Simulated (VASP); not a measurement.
## ZrHg3: single point with PBEsol+D4

Crystal: ZrHg3.

```
Zr Hg
1.0
     4.28617    0.00000    0.00000
     0.00000    4.28617    0.00000
     0.00000    0.00000    4.28617
Zr Hg
1 3
Direct
  0.00000 0.00000 0.00000
  0.00000 0.50000 0.50000
  0.50000 0.00000 0.50000
  0.50000 0.50000 0.00000
```

* Program: VASP 6.6.1
* Task: single point
* Functional: PBEsol
* Dispersion: D4
* Potentials or basis: VASP PAW PBE potentials, release 64 (Zr_sv, Hg)
* Cutoff: 520 eV
* k mesh: 5 × 5 × 5
* Occupations: fermi-dirac, width 0.1 eV
* Spin: no spin polarisation
* Dipole correction: no
* Further INCAR settings: ALGO = Normal; EDIFF = 1e-07; NBANDS = 32

The pressure is 4.9 GPa, the band gap on the k mesh is none (metal or under the smearing width) and the dispersion energy per atom is -0.266 eV.

Levels at points of the mesh, in eV from the Fermi level:
```tsv
k point	band 20	band 21	band 22	band 23	band 24	band 25	band 26	band 27	band 28	band 29
(0.00, 0.00, 0.00)	-5.72	-0.81	-0.81	-0.03	-0.03	-0.03	2.37	2.37	2.37	4.64
```

Wall time 18 s on 1 thread of Intel(R) Xeon(R) Platinum 8488C (Sapphire Rapids), on a shared host, peak memory 0.18 GiB.

Caveat: the PAW data sets were made with another functional, which shifts forces and pressure a little; pairwise dispersion overbinds metals, which lowers pressure and volume. Spin-orbit coupling is left out, which matters for the levels of Hg.
